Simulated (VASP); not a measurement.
# YF3 (Waimirite-(Y)): NMR shieldings, part 2 of 3

Wanted: the shieldings and field gradients at the nuclei of YF3 (Waimirite-(Y)). The cell has space group Pnma. The start is a cell from a database of measured crystal structures.

VASP 6.6.1, plane waves and PAW; the level of theory is named at each step.

So far. Step 2 (Ground state): The cell has a gap of 7.65 eV on this mesh and a pressure of -6.8 GPa, which holds the misfit of the given cell and coordinates with this functional, and any error of cutoff, mesh and data sets. Spin-orbit coupling is left out, which can shift or reorder these edges. Forces of up to 0.12 eV/Å remain in these settings, with PBE data sets under LDA.

**3. Shielding tensors**

This step: chemical shifts by linear response (GIPAW), LDA; plane waves and PAW (Y_sv, F) (VASP 6.6.1).

LCHIMAG computes the induced currents by linear response. It needs tightly converged orbitals and a cutoff well above the default; LEFG adds the field gradients at no cost.

The input, INCAR:

```
SYSTEM = YF3
PREC = Accurate
ENCUT = 520
EDIFF = 1E-08
NELM = 100
ISMEAR = 0
SIGMA = 0.01
LREAL = Auto
ALGO = Normal
GGA = CA
NBANDS = 80
LASPH = .TRUE.
LWAVE = .FALSE.
LCHARG = .FALSE.
KPAR = 8
LCHIMAG = .TRUE.
LEFG = .TRUE.
DQ = 0.001
ICHIBARE = 1
LNMR_SYM_RED = .TRUE.
```

The input, POSCAR:

```
YF3
1.0
    6.3537000000      0.0000000000      0.0000000000
    0.0000000000      6.8545000000      0.0000000000
    0.0000000000      0.0000000000      4.3953000000
Y F
4 12
Direct
    0.6327000000      0.7500000000      0.9409000000
    0.8673000000      0.2500000000      0.4409000000
    0.1327000000      0.7500000000      0.5591000000
    0.3673000000      0.2500000000      0.0591000000
    0.1652000000      0.4357000000      0.3755000000
    0.3348000000      0.5643000000      0.8755000000
    0.6652000000      0.0643000000      0.1245000000
    0.8348000000      0.9357000000      0.6245000000
    0.8348000000      0.5643000000      0.6245000000
    0.6652000000      0.4357000000      0.1245000000
    0.3348000000      0.9357000000      0.8755000000
    0.1652000000      0.0643000000      0.3755000000
    0.4773000000      0.7500000000      0.4090000000
    0.0227000000      0.2500000000      0.9090000000
    0.9773000000      0.7500000000      0.0910000000
    0.5227000000      0.2500000000      0.5910000000
```

The input, KPOINTS:

```
Automatic mesh
0
Gamma
4 4 4
0 0 0
```

Potentials, in the order of the species: Y_sv and F (LDA family, release 64).

Run with:

```bash
$ mpirun -np 8 vasp_std
```

The program printed:

```text
[banner, memory and clock lines left out]
running    8 mpi-ranks, on    1 nodes
 distrk:  each k-point on    1 cores,    8 groups
 distr:  one band on    1 cores,    1 groups

 POSCAR found type information on POSCAR Y F
 POSCAR found :  2 types and      16 ions
|                                                                             |
|           W    W    AA    RRRRR   N    N  II  N    N   GGGG   !!!           |
|           W    W   A  A   R    R  NN   N  II  NN   N  G    G  !!!           |
|           W    W  A    A  R    R  N N  N  II  N N  N  G       !!!           |
|           W WW W  AAAAAA  RRRRR   N  N N  II  N  N N  G  GGG   !            |
|           WW  WW  A    A  R   R   N   NN  II  N   NN  G    G                |
|           W    W  A    A  R    R  N    N  II  N    N   GGGG   !!!           |
|                                                                             |
|     For optimal performance we recommend to set                             |
|       NCORE = 2 up to number-of-cores-per-socket                            |
|     NCORE specifies how many cores store one orbital (NPAR=cpu/NCORE).      |
|     This setting can greatly improve the performance of VASP for DFT.       |
|     The default, NCORE=1 might be grossly inefficient on modern             |
|     multi-core architectures or massively parallel machines. Do your        |
|     Unfortunately you need to use the default for GW and RPA                |
|     calculations (for HF NCORE is supported but not extensively tested      |
|     yet).                                                                   |
|                                                                             |

 LDA part: xc-table for (Slater(with rela. corr.)+CA(PZ))
 , standard interpolation
 POSCAR, INCAR and KPOINTS ok, starting setup
 FFT: planning ... GRIDC
 FFT: planning ... GRID_SOFT
 FFT: planning ... GRID
 WAVECAR not read
 entering main loop
       N       E                     dE             d eps       ncg     rms          rms(c)
DAV:   1     0.101001377897E+04    0.10100E+04   -0.72865E+04  4352   0.164E+03
DAV:   2    -0.611377510423E+02   -0.10712E+04   -0.10389E+04  5136   0.427E+02
DAV:   3    -0.131030632760E+03   -0.69893E+02   -0.69614E+02  5328   0.104E+02
DAV:   4    -0.136097008269E+03   -0.50664E+01   -0.50607E+01  7136   0.175E+01
DAV:   5    -0.136155779836E+03   -0.58772E-01   -0.58760E-01  5112   0.258E+00    0.598E+01
DAV:   6    -0.124132333360E+03    0.12023E+02   -0.46518E+01  4824   0.265E+01    0.527E+01
DAV:   7    -0.123737351040E+03    0.39498E+00   -0.48340E+00  6440   0.684E+00    0.331E+01
DAV:   8    -0.123589796100E+03    0.14755E+00   -0.86859E-01  4872   0.443E+00    0.359E+00
DAV:   9    -0.123565905643E+03    0.23890E-01   -0.31683E-01  5280   0.221E+00    0.998E-01
DAV:  10    -0.123564644886E+03    0.12608E-02   -0.23390E-02  4976   0.697E-01    0.305E-01
DAV:  11    -0.123565130024E+03   -0.48514E-03   -0.37119E-03  5176   0.267E-01    0.208E-01
DAV:  12    -0.123564953975E+03    0.17605E-03   -0.83816E-04  5384   0.135E-01    0.637E-02
DAV:  13    -0.123564898891E+03    0.55084E-04   -0.32081E-04  5184   0.945E-02    0.253E-02
DAV:  14    -0.123564895219E+03    0.36713E-05   -0.40023E-05  5624   0.326E-02    0.161E-02
DAV:  15    -0.123564894499E+03    0.72051E-06   -0.14249E-05  5160   0.145E-02    0.128E-02
DAV:  16    -0.123564894192E+03    0.30685E-06   -0.21679E-06  5160   0.736E-03    0.266E-03
DAV:  17    -0.123564894186E+03    0.57898E-08   -0.35677E-07  4944   0.278E-03    0.933E-04
DAV:  18    -0.123564894183E+03    0.31050E-08   -0.13091E-08  3072   0.523E-04
ion   1
     0.0000000     0.0000000     0.0000000    -1.3510226    -1.3558666     0.4878192
     0.0000519     0.0000000     0.0000000    -1.3510226    -1.3558666     0.4878192
     0.0000714     0.0000000     0.0000000    -1.3510226    -1.3558666     0.4878192
     0.0000984     0.0000000     0.0000000    -1.3510226    -1.3558666     0.4878192
     0.0001355     0.0000000     0.0000000    -1.3510226    -1.3558666     0.4878192

     0.0000000     0.0000000     0.0000000   -36.9486635   -40.5837354    11.6058622
     0.0000519     0.0000000     0.0000000   -36.9465144   -40.5813419    11.6052369
     0.0000714     0.0000000     0.0000000   -36.9453507   -40.5800446    11.6049015
     0.0000984     0.0000000     0.0000000   -36.9434884   -40.5779676    11.6043669
     0.0001355     0.0000000     0.0000000   -36.9405224   -40.5746585    11.6035188

ion   2
     0.0000000    -0.0000000    -0.0000000    -1.3510226     1.3558666     0.4878192
     0.0000519    -0.0000000    -0.0000000    -1.3510226     1.3558666     0.4878192
     0.0000714    -0.0000000    -0.0000000    -1.3510226     1.3558666     0.4878192
     0.0000984    -0.0000000    -0.0000000    -1.3510226     1.3558666     0.4878192
     0.0001355    -0.0000000    -0.0000000    -1.3510226     1.3558666     0.4878192

     0.0000000    -0.0000000     0.0000000   -36.9486635    40.5837354    11.6058622
     0.0000519    -0.0000000     0.0000000   -36.9465144    40.5813419    11.6052369
     0.0000714    -0.0000000     0.0000000   -36.9453507    40.5800446    11.6049015
     0.0000984    -0.0000000     0.0000000   -36.9434884    40.5779676    11.6043669
     0.0001355    -0.0000000     0.0000000   -36.9405224    40.5746585    11.6035188

ion   3
     0.0000000    -0.0000000    -0.0000000    -1.3510226     1.3558666     0.4878192
     0.0000519    -0.0000000    -0.0000000    -1.3510226     1.3558666     0.4878192
     0.0000714    -0.0000000    -0.0000000    -1.3510226     1.3558666     0.4878192
     0.0000984    -0.0000000    -0.0000000    -1.3510226     1.3558666     0.4878192
     0.0001355    -0.0000000    -0.0000000    -1.3510226     1.3558666     0.4878192

     0.0000000    -0.0000000     0.0000000   -36.9486635    40.5837354    11.6058622
     0.0000519    -0.0000000     0.0000000   -36.9465144    40.5813419    11.6052369
     0.0000714    -0.0000000     0.0000000   -36.9453507    40.5800446    11.6049015
     0.0000984    -0.0000000     0.0000000   -36.9434884    40.5779676    11.6043669
     0.0001355    -0.0000000     0.0000000   -36.9405224    40.5746585    11.6035188

ion   4
     0.0000000     0.0000000     0.0000000    -1.3510226    -1.3558666     0.4878192
     0.0000519     0.0000000     0.0000000    -1.3510226    -1.3558666     0.4878192
     0.0000714     0.0000000     0.0000000    -1.3510226    -1.3558666     0.4878192
     0.0000984     0.0000000     0.0000000    -1.3510226    -1.3558666     0.4878192
     0.0001355     0.0000000     0.0000000    -1.3510226    -1.3558666     0.4878192

     0.0000000     0.0000000     0.0000000   -36.9486635   -40.5837354    11.6058622
[...]
RMM:   2    -0.411675667850E+03   -0.11984E+02   -0.41260E+01  8011   0.131E+01
RMM:   3    -0.412732195829E+03   -0.10565E+01   -0.23981E+00  8223   0.290E+00
RMM:   4    -0.412787331508E+03   -0.55136E-01   -0.11023E-01  8065   0.633E-01
RMM:   5    -0.412790280538E+03   -0.29490E-02   -0.75986E-03  8201   0.161E-01
RMM:   6    -0.412790534502E+03   -0.25396E-03   -0.63910E-04  7885   0.444E-02
RMM:   7    -0.412790560400E+03   -0.25898E-04   -0.72685E-05  7615   0.132E-02
RMM:   8    -0.412790563572E+03   -0.31730E-05   -0.84365E-06  6591   0.411E-03
RMM:   9    -0.412790563974E+03   -0.40131E-06   -0.10805E-06  4674   0.138E-03
RMM:  10    -0.412790564026E+03   -0.51733E-07   -0.14644E-07  3597   0.564E-04
RMM:  11    -0.412790564033E+03   -0.74672E-08   -0.18673E-08  3162   0.296E-04
BDIR= 3  IDIR= 1  IQ=  0
DAV:   1    -0.285469330120E+04   -0.28547E+04   -0.13646E-08  2976   0.562E-04
DAV:   2    -0.285469330120E+04   -0.48658E-10   -0.21546E-09  2776   0.180E-04
       N       E                     dE             d eps       ncg     rms
RMM:   1    -0.399694172035E+03   -0.39969E+03   -0.46062E+02  5739   0.685E+01
RMM:   2    -0.411677190601E+03   -0.11983E+02   -0.41252E+01  8012   0.131E+01
RMM:   3    -0.412733437498E+03   -0.10562E+01   -0.23972E+00  8220   0.290E+00
RMM:   4    -0.412788592806E+03   -0.55155E-01   -0.11025E-01  8067   0.633E-01
RMM:   5    -0.412791536803E+03   -0.29440E-02   -0.75825E-03  8200   0.161E-01
RMM:   6    -0.412791790591E+03   -0.25379E-03   -0.63880E-04  7886   0.444E-02
RMM:   7    -0.412791816475E+03   -0.25884E-04   -0.72636E-05  7612   0.132E-02
RMM:   8    -0.412791819649E+03   -0.31735E-05   -0.84379E-06  6581   0.411E-03
RMM:   9    -0.412791820050E+03   -0.40138E-06   -0.10809E-06  4680   0.138E-03
RMM:  10    -0.412791820102E+03   -0.51756E-07   -0.14650E-07  3592   0.564E-04
RMM:  11    -0.412791820109E+03   -0.74688E-08   -0.18673E-08  3167   0.296E-04
BDIR= 3  IDIR= 1  IQ=  1
DAV:   1    -0.285469483043E+04   -0.28547E+04   -0.10947E-01  4536   0.136E+00
DAV:   2    -0.285469581992E+04   -0.98948E-03   -0.98948E-03  5488   0.328E-01
DAV:   3    -0.285469587035E+04   -0.50432E-04   -0.50432E-04  6472   0.583E-02
DAV:   4    -0.285469587089E+04   -0.54401E-06   -0.54413E-06  5584   0.736E-03
DAV:   5    -0.285469587091E+04   -0.15999E-07   -0.16071E-07  5328   0.908E-04
DAV:   6    -0.285469587091E+04   -0.50477E-09   -0.27834E-09  3448   0.157E-04
       N       E                     dE             d eps       ncg     rms
RMM:   1    -0.399694953121E+03   -0.39969E+03   -0.46062E+02  5739   0.685E+01
RMM:   2    -0.411676747565E+03   -0.11982E+02   -0.41242E+01  8013   0.131E+01
RMM:   3    -0.412732744925E+03   -0.10560E+01   -0.23969E+00  8221   0.290E+00
RMM:   4    -0.412787861562E+03   -0.55117E-01   -0.11009E-01  8066   0.633E-01
RMM:   5    -0.412790801471E+03   -0.29399E-02   -0.75707E-03  8198   0.161E-01
RMM:   6    -0.412791055148E+03   -0.25368E-03   -0.63849E-04  7889   0.444E-02
RMM:   7    -0.412791081024E+03   -0.25876E-04   -0.72605E-05  7611   0.132E-02
RMM:   8    -0.412791084198E+03   -0.31741E-05   -0.84388E-06  6591   0.411E-03
RMM:   9    -0.412791084600E+03   -0.40140E-06   -0.10811E-06  4679   0.138E-03
RMM:  10    -0.412791084652E+03   -0.51776E-07   -0.14657E-07  3596   0.565E-04
RMM:  11    -0.412791084659E+03   -0.74710E-08   -0.18683E-08  3157   0.296E-04
BDIR= 3  IDIR= 2  IQ= -1
DAV:   1    -0.285469001790E+04   -0.28547E+04   -0.10893E-01  4752   0.136E+00
DAV:   2    -0.285469091474E+04   -0.89684E-03   -0.89684E-03  5384   0.315E-01
DAV:   3    -0.285469095678E+04   -0.42048E-04   -0.42047E-04  6352   0.524E-02
DAV:   4    -0.285469095737E+04   -0.58470E-06   -0.58495E-06  5624   0.684E-03
DAV:   5    -0.285469095738E+04   -0.16375E-07   -0.16277E-07  5128   0.898E-04
DAV:   6    -0.285469095738E+04   -0.92768E-10   -0.22887E-09  3448   0.146E-04
       N       E                     dE             d eps       ncg     rms
RMM:   1    -0.398901301428E+03   -0.39890E+03   -0.46967E+02  5728   0.685E+01
RMM:   2    -0.411759504296E+03   -0.12858E+02   -0.43237E+01  7991   0.133E+01
RMM:   3    -0.412807515172E+03   -0.10480E+01   -0.23036E+00  8262   0.301E+00
RMM:   4    -0.412866045011E+03   -0.58530E-01   -0.12194E-01  8094   0.685E-01
RMM:   5    -0.412869193804E+03   -0.31488E-02   -0.78766E-03  8274   0.176E-01
RMM:   6    -0.412869483810E+03   -0.29001E-03   -0.74055E-04  8208   0.499E-02
RMM:   7    -0.412869513767E+03   -0.29957E-04   -0.82951E-05  8125   0.150E-02
RMM:   8    -0.412869517445E+03   -0.36780E-05   -0.99921E-06  6983   0.470E-03
RMM:   9    -0.412869517913E+03   -0.46740E-06   -0.12186E-06  4881   0.157E-03
RMM:  10    -0.412869517973E+03   -0.60156E-07   -0.17878E-07  3756   0.633E-04
RMM:  11    -0.412869517982E+03   -0.86347E-08   -0.20924E-08  3330   0.315E-04
BDIR= 3  IDIR= 2  IQ=  0
DAV:   1    -0.285469330120E+04   -0.28547E+04   -0.13647E-08  2976   0.562E-04
DAV:   2    -0.285469330120E+04   -0.30332E-09   -0.21581E-09  2776   0.180E-04
       N       E                     dE             d eps       ncg     rms
RMM:   1    -0.398901899744E+03   -0.39890E+03   -0.46971E+02  5728   0.685E+01
RMM:   2    -0.411759047662E+03   -0.12857E+02   -0.43215E+01  7988   0.133E+01
RMM:   3    -0.412808264327E+03   -0.10492E+01   -0.23073E+00  8266   0.301E+00
RMM:   4    -0.412866734482E+03   -0.58470E-01   -0.12140E-01  8087   0.684E-01
RMM:   5    -0.412869877143E+03   -0.31427E-02   -0.78692E-03  8264   0.176E-01
RMM:   6    -0.412870166566E+03   -0.28942E-03   -0.73839E-04  8040   0.497E-02
RMM:   7    -0.412870196463E+03   -0.29896E-04   -0.82730E-05  7962   0.149E-02
RMM:   8    -0.412870200129E+03   -0.36658E-05   -0.99518E-06  6890   0.468E-03
RMM:   9    -0.412870200595E+03   -0.46668E-06   -0.12156E-06  4859   0.157E-03
RMM:  10    -0.412870200655E+03   -0.59966E-07   -0.17827E-07  3718   0.632E-04
RMM:  11    -0.412870200664E+03   -0.86198E-08   -0.20872E-08  3332   0.316E-04
BDIR= 3  IDIR= 2  IQ=  1
DAV:   1    -0.285469470263E+04   -0.28547E+04   -0.10893E-01  4744   0.136E+00
DAV:   2    -0.285469559931E+04   -0.89668E-03   -0.89668E-03  5392   0.315E-01
DAV:   3    -0.285469564171E+04   -0.42402E-04   -0.42402E-04  6344   0.525E-02
DAV:   4    -0.285469564225E+04   -0.54464E-06   -0.54457E-06  5616   0.677E-03
DAV:   5    -0.285469564227E+04   -0.16359E-07   -0.16389E-07  5160   0.891E-04
DAV:   6    -0.285469564227E+04   -0.17326E-09   -0.22332E-09  3456   0.145E-04
       N       E                     dE             d eps       ncg     rms
RMM:   1    -0.398901723143E+03   -0.39890E+03   -0.46968E+02  5728   0.685E+01
RMM:   2    -0.411759087446E+03   -0.12857E+02   -0.43216E+01  7990   0.133E+01
RMM:   3    -0.412807026147E+03   -0.10479E+01   -0.23026E+00  8264   0.301E+00
RMM:   4    -0.412865429945E+03   -0.58404E-01   -0.12139E-01  8094   0.684E-01
RMM:   5    -0.412868569240E+03   -0.31393E-02   -0.78582E-03  8277   0.176E-01
RMM:   6    -0.412868858418E+03   -0.28918E-03   -0.73814E-04  8203   0.498E-02
RMM:   7    -0.412868888324E+03   -0.29906E-04   -0.82737E-05  8128   0.150E-02
RMM:   8    -0.412868891993E+03   -0.36689E-05   -0.99757E-06  6974   0.470E-03
RMM:   9    -0.412868892460E+03   -0.46662E-06   -0.12149E-06  4875   0.157E-03
RMM:  10    -0.412868892519E+03   -0.59922E-07   -0.17829E-07  3758   0.634E-04
RMM:  11    -0.412868892528E+03   -0.86040E-08   -0.20818E-08  3333   0.315E-04
       N       E                     dE             d eps       ncg     rms
RLQ:   1    -0.765363331848E+01   -0.76536E+01   -0.12846E+01  6954   0.831E+00
RLQ:   2    -0.790253408685E+01   -0.24890E+00   -0.49478E-01  7840   0.140E+00
RLQ:   3    -0.791432365981E+01   -0.11790E-01   -0.29852E-02  8177   0.251E-01
RLQ:   4    -0.791495644427E+01   -0.63278E-03   -0.11379E-03  8157   0.521E-02
RLQ:   5    -0.791498263829E+01   -0.26194E-04   -0.63879E-05  7858   0.113E-02
RLQ:   6    -0.791498357777E+01   -0.93948E-06   -0.22349E-06  7161   0.230E-03
RLQ:   7    -0.791498362829E+01   -0.50517E-07   -0.10713E-07  5589   0.583E-04
RLQ:   8    -0.791498363067E+01   -0.23827E-08   -0.34471E-09  3037   0.223E-04
```

It took 28 min on 8 MPI ranks of Intel Xeon 6975P-C (Granite Rapids), shared host; peak memory 13 GiB; 3 h of CPU time.

(Part 2 of 3 ends here.)

[Lines on the potential files, build, host, timing and source positions are cut from VASP's logs without a mark.]

[Logs are printed without paths, hosts, clocks, repeated set-up lines and the standing remarks that a program may print on its own settings, such as how far it seeks lower states.]

[Hosts, paths, dates, database ids (printed as entryN), source tags and the programs' standing remarks are cut or masked in the printed files.]
